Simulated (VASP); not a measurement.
# GeSb4Te7: cell size against the level of theory, part 2 of 5

Wanted: equilibrium cells of GeSb4Te7 at many levels, with their cost. LASPH is on for some levels and off for others; the table marks which. The start is a computed cell from the Materials Project.

VASP 6.6.1, plane waves and PAW; the level of theory is named at each step.

So far. Step 2 (Relaxation with LDA): It ends with a largest force of 0.007 eV/Å and a pressure of 0.01 GPa. The conventional cell has a = 4.240 and c = 23.107 Å.

## Step 3: Relaxation with PBEsol

This step: PBEsol; plane waves and PAW (Ge_d, Sb, Te) (VASP 6.6.1).

PBEsol restores the gradient expansion of exchange and is tuned for the cells of solids.

INCAR reads:

```
SYSTEM = GeSb4Te7
PREC = Accurate
ENCUT = 520
EDIFF = 1E-06
NELM = 100
ISMEAR = -1
SIGMA = 0.05
LREAL = .FALSE.
ALGO = Normal
GGA = PS
NBANDS = 50
LORBIT = 11
LWAVE = .FALSE.
LCHARG = .FALSE.
KPAR = 2
NCORE = 4
IBRION = 2
NSW = 60
ISIF = 3
EDIFFG = -0.01
```

POSCAR reads:

```
GeSb4Te7
1.0
    4.2893002584      0.0000000000      0.0000000000
   -2.1446501292      3.7146429882      0.0000000000
    0.0000000000      0.0000000000     24.6377784500
Ge Sb Te
1 4 7
Direct
    0.0000000000      0.0000000000      0.5000000000
    0.6666666700      0.3333333300      0.9188986200
    0.3333333300      0.6666666700      0.3497515000
    0.3333333300      0.6666666700      0.0811013800
    0.6666666700      0.3333333300      0.6502485000
    0.3333333300      0.6666666700      0.8497318700
    0.6666666700      0.3333333300      0.1502681300
    0.0000000000      0.0000000000      0.7189782900
    0.6666666700      0.3333333300      0.4313943000
    0.3333333300      0.6666666700      0.5686057000
    0.0000000000      0.0000000000      0.0000000000
    0.0000000000      0.0000000000      0.2810217100
```

KPOINTS reads:

```
Automatic mesh
0
Gamma
5 5 1
0 0 0
```

The projector-augmented-wave data sets are Ge_d, Sb and Te (PBE family, release 64).

The run is started by

```console
mpirun -np 8 vasp_std
```

The program printed:

```text
[banner, memory and clock lines left out]
running    8 mpi-ranks, on    1 nodes
 distrk:  each k-point on    4 cores,    2 groups
 distr:  one band on    4 cores,    1 groups

 POSCAR found type information on POSCAR GeSbTe
 POSCAR found :  3 types and      12 ions
 [... a notice as in an earlier step ...]

 LDA part: xc-table for (Slater+PW92), standard interpolation
 POSCAR, INCAR and KPOINTS ok, starting setup
 FFT: planning ... GRIDC
 FFT: planning ... GRID_SOFT
 FFT: planning ... GRID
 WAVECAR not read
 entering main loop
       N       E                     dE             d eps       ncg     rms          rms(c)
DAV:   1     0.544142931662E+03    0.54414E+03   -0.27267E+04   526   0.150E+03
DAV:   2     0.371237875349E+02   -0.50702E+03   -0.48440E+03   540   0.307E+02
DAV:   3    -0.441154085731E+02   -0.81239E+02   -0.77027E+02   616   0.121E+02
DAV:   4    -0.493640828898E+02   -0.52487E+01   -0.51154E+01   604   0.333E+01
DAV:   5    -0.495663021038E+02   -0.20222E+00   -0.20140E+00   728   0.683E+00    0.128E+01
DAV:   6    -0.492090607876E+02    0.35724E+00   -0.59119E-01   680   0.329E+00    0.854E+00
DAV:   7    -0.492992825411E+02   -0.90222E-01   -0.89154E-01   630   0.415E+00    0.196E+00
DAV:   8    -0.492100468576E+02    0.89236E-01   -0.49004E-01   680   0.349E+00    0.115E+00
DAV:   9    -0.491949661874E+02    0.15081E-01   -0.64450E-02   624   0.125E+00    0.724E-01
DAV:  10    -0.491956847244E+02   -0.71854E-03   -0.27801E-02   624   0.495E-01    0.388E-01
DAV:  11    -0.491955711902E+02    0.11353E-03   -0.16604E-03   672   0.208E-01    0.147E-01
DAV:  12    -0.491956327855E+02   -0.61595E-04   -0.83927E-04   632   0.109E-01    0.598E-02
DAV:  13    -0.491956317891E+02    0.99641E-06   -0.10634E-04   656   0.375E-02    0.369E-02
DAV:  14    -0.491956272221E+02    0.45670E-05   -0.18780E-05   656   0.228E-02    0.167E-02
DAV:  15    -0.491956271143E+02    0.10779E-06   -0.83086E-06   608   0.113E-02
   1 F= -.49195627E+02 E0= -.49195300E+02  d E =-.491956E+02
 curvature:   0.00 expect dE= 0.000E+00 dE for cont linesearch  0.000E+00
 trial: gam= 0.00000 g(F)=  0.160E-02 g(S)=  0.193E+00 ort = 0.000E+00 (trialstep = 0.100E+01)
 search vector abs. value=  0.195E+00
 bond charge predicted
       N       E                     dE             d eps       ncg     rms          rms(c)
DAV:   1    -0.499085839118E+02   -0.71296E+00   -0.12347E+01   656   0.190E+01    0.553E+00
DAV:   2    -0.494340077605E+02    0.47458E+00   -0.83750E-01   692   0.615E+00    0.248E+00
DAV:   3    -0.493001080191E+02    0.13390E+00   -0.14940E-01   624   0.189E+00    0.113E+00
DAV:   4    -0.492537718248E+02    0.46336E-01   -0.54736E-02   616   0.111E+00    0.653E-01
DAV:   5    -0.492504313248E+02    0.33405E-02   -0.14484E-02   646   0.580E-01    0.539E-01
DAV:   6    -0.492483228288E+02    0.21085E-02   -0.57884E-03   632   0.393E-01    0.282E-01
DAV:   7    -0.492483554182E+02   -0.32589E-04   -0.21488E-03   620   0.223E-01    0.104E-01
DAV:   8    -0.492483528451E+02    0.25731E-05   -0.37515E-04   600   0.732E-02    0.937E-02
DAV:   9    -0.492483420752E+02    0.10770E-04   -0.37090E-05   720   0.282E-02    0.626E-02
DAV:  10    -0.492483330188E+02    0.90564E-05   -0.43931E-05   580   0.218E-02    0.331E-02
DAV:  11    -0.492483338834E+02   -0.86466E-06   -0.10424E-05   584   0.103E-02    0.160E-02
DAV:  12    -0.492483331914E+02    0.69205E-06   -0.62654E-07   322   0.462E-03
   2 F= -.49248333E+02 E0= -.49247881E+02  d E =-.527061E-01
[... from here on, the cycles between the ionic steps are left out ...]
   3 F= -.49263628E+02 E0= -.49263226E+02  d E =-.680012E-01
   4 F= -.49274022E+02 E0= -.49273667E+02  d E =-.103939E-01
   5 F= -.49278778E+02 E0= -.49278456E+02  d E =-.151499E-01
   6 F= -.49283272E+02 E0= -.49282927E+02  d E =-.449383E-02
   7 F= -.49292121E+02 E0= -.49291704E+02  d E =-.133429E-01
   8 F= -.49289095E+02 E0= -.49288483E+02  d E =-.103165E-01
   9 F= -.49294204E+02 E0= -.49293712E+02  d E =-.154255E-01
  10 F= -.49298646E+02 E0= -.49298128E+02  d E =-.444258E-02
  11 F= -.49303526E+02 E0= -.49302967E+02  d E =-.932237E-02
  12 F= -.49310797E+02 E0= -.49310139E+02  d E =-.165932E-01
  13 F= -.49313625E+02 E0= -.49312673E+02  d E =-.194217E-01
  14 F= -.49314525E+02 E0= -.49313694E+02  d E =-.203216E-01
  15 F= -.49317352E+02 E0= -.49316503E+02  d E =-.282666E-02
  16 F= -.49324289E+02 E0= -.49323385E+02  d E =-.976330E-02
  17 F= -.49331101E+02 E0= -.49330055E+02  d E =-.165754E-01
  18 F= -.49331308E+02 E0= -.49330222E+02  d E =-.167823E-01
  19 F= -.49332356E+02 E0= -.49331281E+02  d E =-.104895E-02
  20 F= -.49334479E+02 E0= -.49333429E+02  d E =-.317170E-02
  21 F= -.49334006E+02 E0= -.49332995E+02  d E =-.269805E-02
  22 F= -.49335048E+02 E0= -.49334016E+02  d E =-.374048E-02
  23 F= -.49335634E+02 E0= -.49334627E+02  d E =-.586083E-03
  24 F= -.49336625E+02 E0= -.49335684E+02  d E =-.157652E-02
  25 F= -.49336706E+02 E0= -.49335785E+02  d E =-.165782E-02
  26 F= -.49337124E+02 E0= -.49336196E+02  d E =-.418226E-03
  27 F= -.49337120E+02 E0= -.49336192E+02  d E =-.414598E-03
  28 F= -.49337675E+02 E0= -.49336757E+02  d E =-.554078E-03
  29 F= -.49338221E+02 E0= -.49337327E+02  d E =-.110071E-02
  30 F= -.49338158E+02 E0= -.49337246E+02  d E =0.634164E-04
 trial-energy change:    0.000063  1 .order    0.000084   -0.000282    0.000449
 step:   0.8083(harm=  0.7316)  dis= 0.00145  next Energy=   -49.338283 (dE=-0.616E-04)
 bond charge predicted
       N       E                     dE             d eps       ncg     rms          rms(c)
DAV:   1    -0.493385067706E+02   -0.34978E-03   -0.14733E-02   526   0.590E-01    0.117E-01
DAV:   2    -0.493383579472E+02    0.14882E-03   -0.95578E-04   622   0.155E-01    0.667E-02
DAV:   3    -0.493383035856E+02    0.54362E-04   -0.10243E-04   628   0.618E-02    0.377E-02
DAV:   4    -0.493382850408E+02    0.18545E-04   -0.82887E-05   672   0.517E-02    0.209E-02
DAV:   5    -0.493382677850E+02    0.17256E-04   -0.58380E-05   662   0.461E-02    0.136E-02
DAV:   6    -0.493382660094E+02    0.17756E-05   -0.19191E-05   572   0.172E-02    0.137E-02
DAV:   7    -0.493382662110E+02   -0.20158E-06   -0.26970E-06   470   0.553E-03
  31 F= -.49338266E+02 E0= -.49337365E+02  d E =-.450725E-04
 curvature:  -1.42 expect dE=-0.359E-04 dE for cont linesearch -0.661E-06
 trial: gam= 0.03270 g(F)=  0.217E-04 g(S)=  0.370E-05 ort = 0.164E-04 (trialstep = 0.168E+01)
 search vector abs. value=  0.271E-04
 reached required accuracy - stopping structural energy minimisation
```

It took 7 min on 8 MPI ranks of AMD EPYC 7R43, shared host; peak memory 1.7 GiB.

Parts of OUTCAR (step 3):

```text
The static configuration has the point symmetry D_3d.

 Found      5 irreducible k-points:

   NELECT =      76.0000    total number of electrons

 E-fermi :   6.7897

 k-point     1 :       0.0000    0.0000    0.0000
  band No.  band energies     occupation
    ...
     34       5.3580      2.00000
     35       5.3879      2.00000
     36       5.4414      2.00000
     37       6.3304      1.99980
     38       6.5671      1.97696
     39       7.0096      0.02427
     40       7.0096      0.02427
     41       7.0832      0.00563
     42       7.0832      0.00563
     43       7.1251      0.00244
    ...

 k-point     2 :       0.2000    0.0000    0.0000
  band No.  band energies     occupation
    ...
     34       5.2710      2.00000
     35       5.5529      2.00000
     36       5.5788      2.00000
     37       6.1731      1.99999
     38       6.5155      1.99173
     39       7.1612      0.00118
     40       7.3185      0.00005
     41       7.5486      0.00000
     42       7.7055      0.00000
     43       7.9094      0.00000
    ...

  Total       -0.0102137     -0.0102137      0.0266591     -0.0000000      0.0000000      0.0000000
  in kB       -0.0445767     -0.0445767      0.1163512     -0.0000000      0.0000000      0.0000000
  external PRESSURE =       0.0090659 kB  Pullay stress =       0.0000000 kB

  energy-cutoff  :      520.00
  volume of cell :      367.10
      direct lattice vectors                 reciprocal lattice vectors
     4.257285041 -0.000000000 -0.000000000     0.234891484  0.135614661 -0.000000000
    -2.128642521  3.686916997 -0.000000000     0.000000000  0.271229323 -0.000000000
    -0.000000000  0.000000000 23.387803202     0.000000000  0.000000000  0.042757329

 POSITION                                       TOTAL-FORCE (eV/Angst)
 -----------------------------------------------------------------------------------
     -0.00000      0.00000     11.69390        -0.000000     -0.000000     -0.000000
      2.12864      1.22897     21.43137        -0.000000      0.000000      0.005607
     -0.00000      2.45794      8.06650         0.000000     -0.000000     -0.009034
     -0.00000      2.45794      1.95643         0.000000     -0.000000     -0.005607
      2.12864      1.22897     15.32130        -0.000000      0.000000      0.009034
     -0.00000      2.45794     19.71816         0.000000     -0.000000     -0.009956
      2.12864      1.22897      3.66964        -0.000000      0.000000      0.009956
     -0.00000      0.00000     17.02867        -0.000000      0.000000      0.002030
      2.12864      1.22897     10.04466         0.000000     -0.000000     -0.002888
     -0.00000      2.45794     13.34315        -0.000000      0.000000      0.002888
     -0.00000      0.00000      0.00000        -0.000000      0.000000     -0.000000
     -0.00000      0.00000      6.35913         0.000000     -0.000000     -0.002030
 -----------------------------------------------------------------------------------
    total drift:                               -0.000000      0.000000     -0.000000

  FREE ENERGIE OF THE ION-ELECTRON SYSTEM (eV)
  ---------------------------------------------------
  free  energy   TOTEN  =       -49.3382662110 eV

  energy  without entropy=      -49.3364637170  energy(sigma->0) =      -49.33736496

 total charge
# of ion       s       p       d       tot
------------------------------------------
    1        1.322   0.783  10.018  12.123
    2        1.290   0.978   0.051   2.320
    3        1.290   0.978   0.051   2.319
    4        1.290   0.978   0.051   2.320
    5        1.290   0.978   0.051   2.319
    6        1.413   1.885   0.031   3.329
    7        1.413   1.885   0.031   3.329
    8        1.413   1.883   0.031   3.327
    9        1.392   1.932   0.037   3.361
   10        1.392   1.932   0.037   3.361
   11        1.396   1.934   0.035   3.365
   12        1.413   1.883   0.031   3.327
--------------------------------------------------
tot         16.312  18.032  10.453  44.797

[... 8 parts as in an earlier step ...]

[... 4 further parts left out ...]
```

CONTCAR:

```
GeSb4Te7
   1.00000000000000
     4.2572850411179299   -0.0000000000000006   -0.0000000000000000
    -2.1286425205589650    3.6869169967268371   -0.0000000000000000
    -0.0000000000000000    0.0000000000000004   23.3878032020573414
  Ge              Sb              Te
     1     4     7
Direct
     0.0000000000000000    0.0000000000000000    0.5000000000000000
     0.6666666699999979    0.3333333300000021    0.9163480729110142
     0.3333333300000021    0.6666666699999979    0.3449021766247370
     0.3333333300000021    0.6666666699999979    0.0836519270889860
     0.6666666699999979    0.3333333300000021    0.6550978233752630
     0.3333333300000021    0.6666666699999979    0.8430959356266899
     0.6666666699999979    0.3333333300000021    0.1569040643733099
     0.0000000000000000    0.0000000000000000    0.7281006264271879
     0.6666666699999979    0.3333333300000021    0.4294827057253980
     0.3333333300000021    0.6666666699999979    0.5705172942746022
     0.0000000000000000    0.0000000000000000    0.0000000000000000
     0.0000000000000000    0.0000000000000000    0.2718993735728123
```

The PAW data sets were made with PBE, which is usual practice but a small mismatch for other functionals.

Relaxation path (22 of 31):

```
step  energy less that of the first step (eV)  largest force (eV/Å)  pressure (GPa)  volume (Å³)
   1                                   0.0000                0.1112           -1.63       392.56
   2                                  -0.0527                0.3585            0.87       373.91
   4                                  -0.0784                0.1673            0.01       378.61
   5                                  -0.0832                0.1255            0.01       377.16
   7                                  -0.0965                0.1026           -0.13       375.97
   8                                  -0.0935                0.3036           -0.28       374.13
  10                                  -0.1030                0.1827           -0.09       374.19
  11                                  -0.1079                0.1872            0.01       372.90
  12                                  -0.1152                0.1952            0.22       370.34
  14                                  -0.1189                0.2063            0.50       367.00
  15                                  -0.1217                0.1992            0.45       366.98
  17                                  -0.1355                0.1389            0.04       366.82
  18                                  -0.1357                0.1298           -0.01       366.80
  20                                  -0.1389                0.0629            0.01       366.68
  21                                  -0.1384                0.1295            0.04       366.51
  22                                  -0.1394                0.0728            0.03       366.61
  24                                  -0.1410                0.0372           -0.06       367.32
  25                                  -0.1411                0.0424           -0.07       367.50
  27                                  -0.1415                0.0447            0.05       366.86
  28                                  -0.1420                0.0309            0.02       367.01
  30                                  -0.1425                0.0178            0.09       366.71
  31                                  -0.1426                0.0100            0.00       367.10
```

```
conventional cell, symmetrised  before   after  change
                         a (Å)   4.289   4.257  -0.7 %
                         b (Å)   4.289   4.257  -0.7 %
                         c (Å)  24.638  23.388  -5.1 %
              volume (Å³/atom)   32.71   30.59  -6.5 %
```

The atoms that moved most (Å, as changes of fractional coordinates times the final cell):

```
atom     dx     dy      dz  length
 Te8  0.000  0.000   0.213   0.213
Te12  0.000  0.000  -0.213   0.213
 Te7  0.000  0.000   0.155   0.155
 Te6  0.000  0.000  -0.155   0.155
 Sb5  0.000  0.000   0.113   0.113
 Sb3  0.000  0.000  -0.113   0.113
 Sb2  0.000  0.000  -0.060   0.060
 Sb4  0.000  0.000   0.060   0.060
```

The relaxed structure:

```cif
data_structure
_symmetry_space_group_name_H-M 'P 1'
_symmetry_Int_Tables_number 1
_cell_length_a 4.2573
_cell_length_b 4.2573
_cell_length_c 23.3878
_cell_angle_alpha 90.000
_cell_angle_beta 90.000
_cell_angle_gamma 120.000
_cell_volume 367.10
loop_
_atom_site_label
_atom_site_type_symbol
_atom_site_fract_x
_atom_site_fract_y
_atom_site_fract_z
_atom_site_occupancy
Ge1 Ge 0.00000 0.00000 0.50000 1
Sb2 Sb 0.66667 0.33333 0.91635 1
Sb3 Sb 0.33333 0.66667 0.34490 1
Sb4 Sb 0.33333 0.66667 0.08365 1
Sb5 Sb 0.66667 0.33333 0.65510 1
Te6 Te 0.33333 0.66667 0.84310 1
Te7 Te 0.66667 0.33333 0.15690 1
Te8 Te 0.00000 0.00000 0.72810 1
Te9 Te 0.66667 0.33333 0.42948 1
Te10 Te 0.33333 0.66667 0.57052 1
Te11 Te 0.00000 0.00000 0.00000 1
Te12 Te 0.00000 0.00000 0.27190 1
```

This step gave:

| Quantity | Value |
| --- | --- |
| free energy (TOTEN) | -49.34 eV |
| energy at zero smearing | -49.34 eV |
| Fermi energy | 6.790 eV |
| pressure | 9.07e-4 GPa |
| SCF cycles over all ionic steps | 275 |
| gap on the k-mesh | 0.4425 eV |
| least direct gap on the k-mesh | 0.4425 eV |

It ends at 30.59 Å³/atom, -6.5 % from the start, with 0.00 GPa left. The conventional cell has a = 4.257 and c = 23.388 Å.

(Continued in part 3 of 5.)

[Lines on the potential files, build, host, timing and source positions are cut from VASP's logs without a mark.]

[Logs are printed without paths, hosts, clocks, repeated set-up lines and the standing remarks that a program may print on its own settings, such as how far it seeks lower states.]

[Hosts, paths, dates, database ids (printed as entryN), source tags and the programs' standing remarks are cut or masked in the printed files.]

[A measured line is paired with the nearest computed mode of its activity, which favours agreement.]

[In band tables of VASP the shares of atoms and orbitals are scaled to a sum of 1 inside the atoms' spheres.]
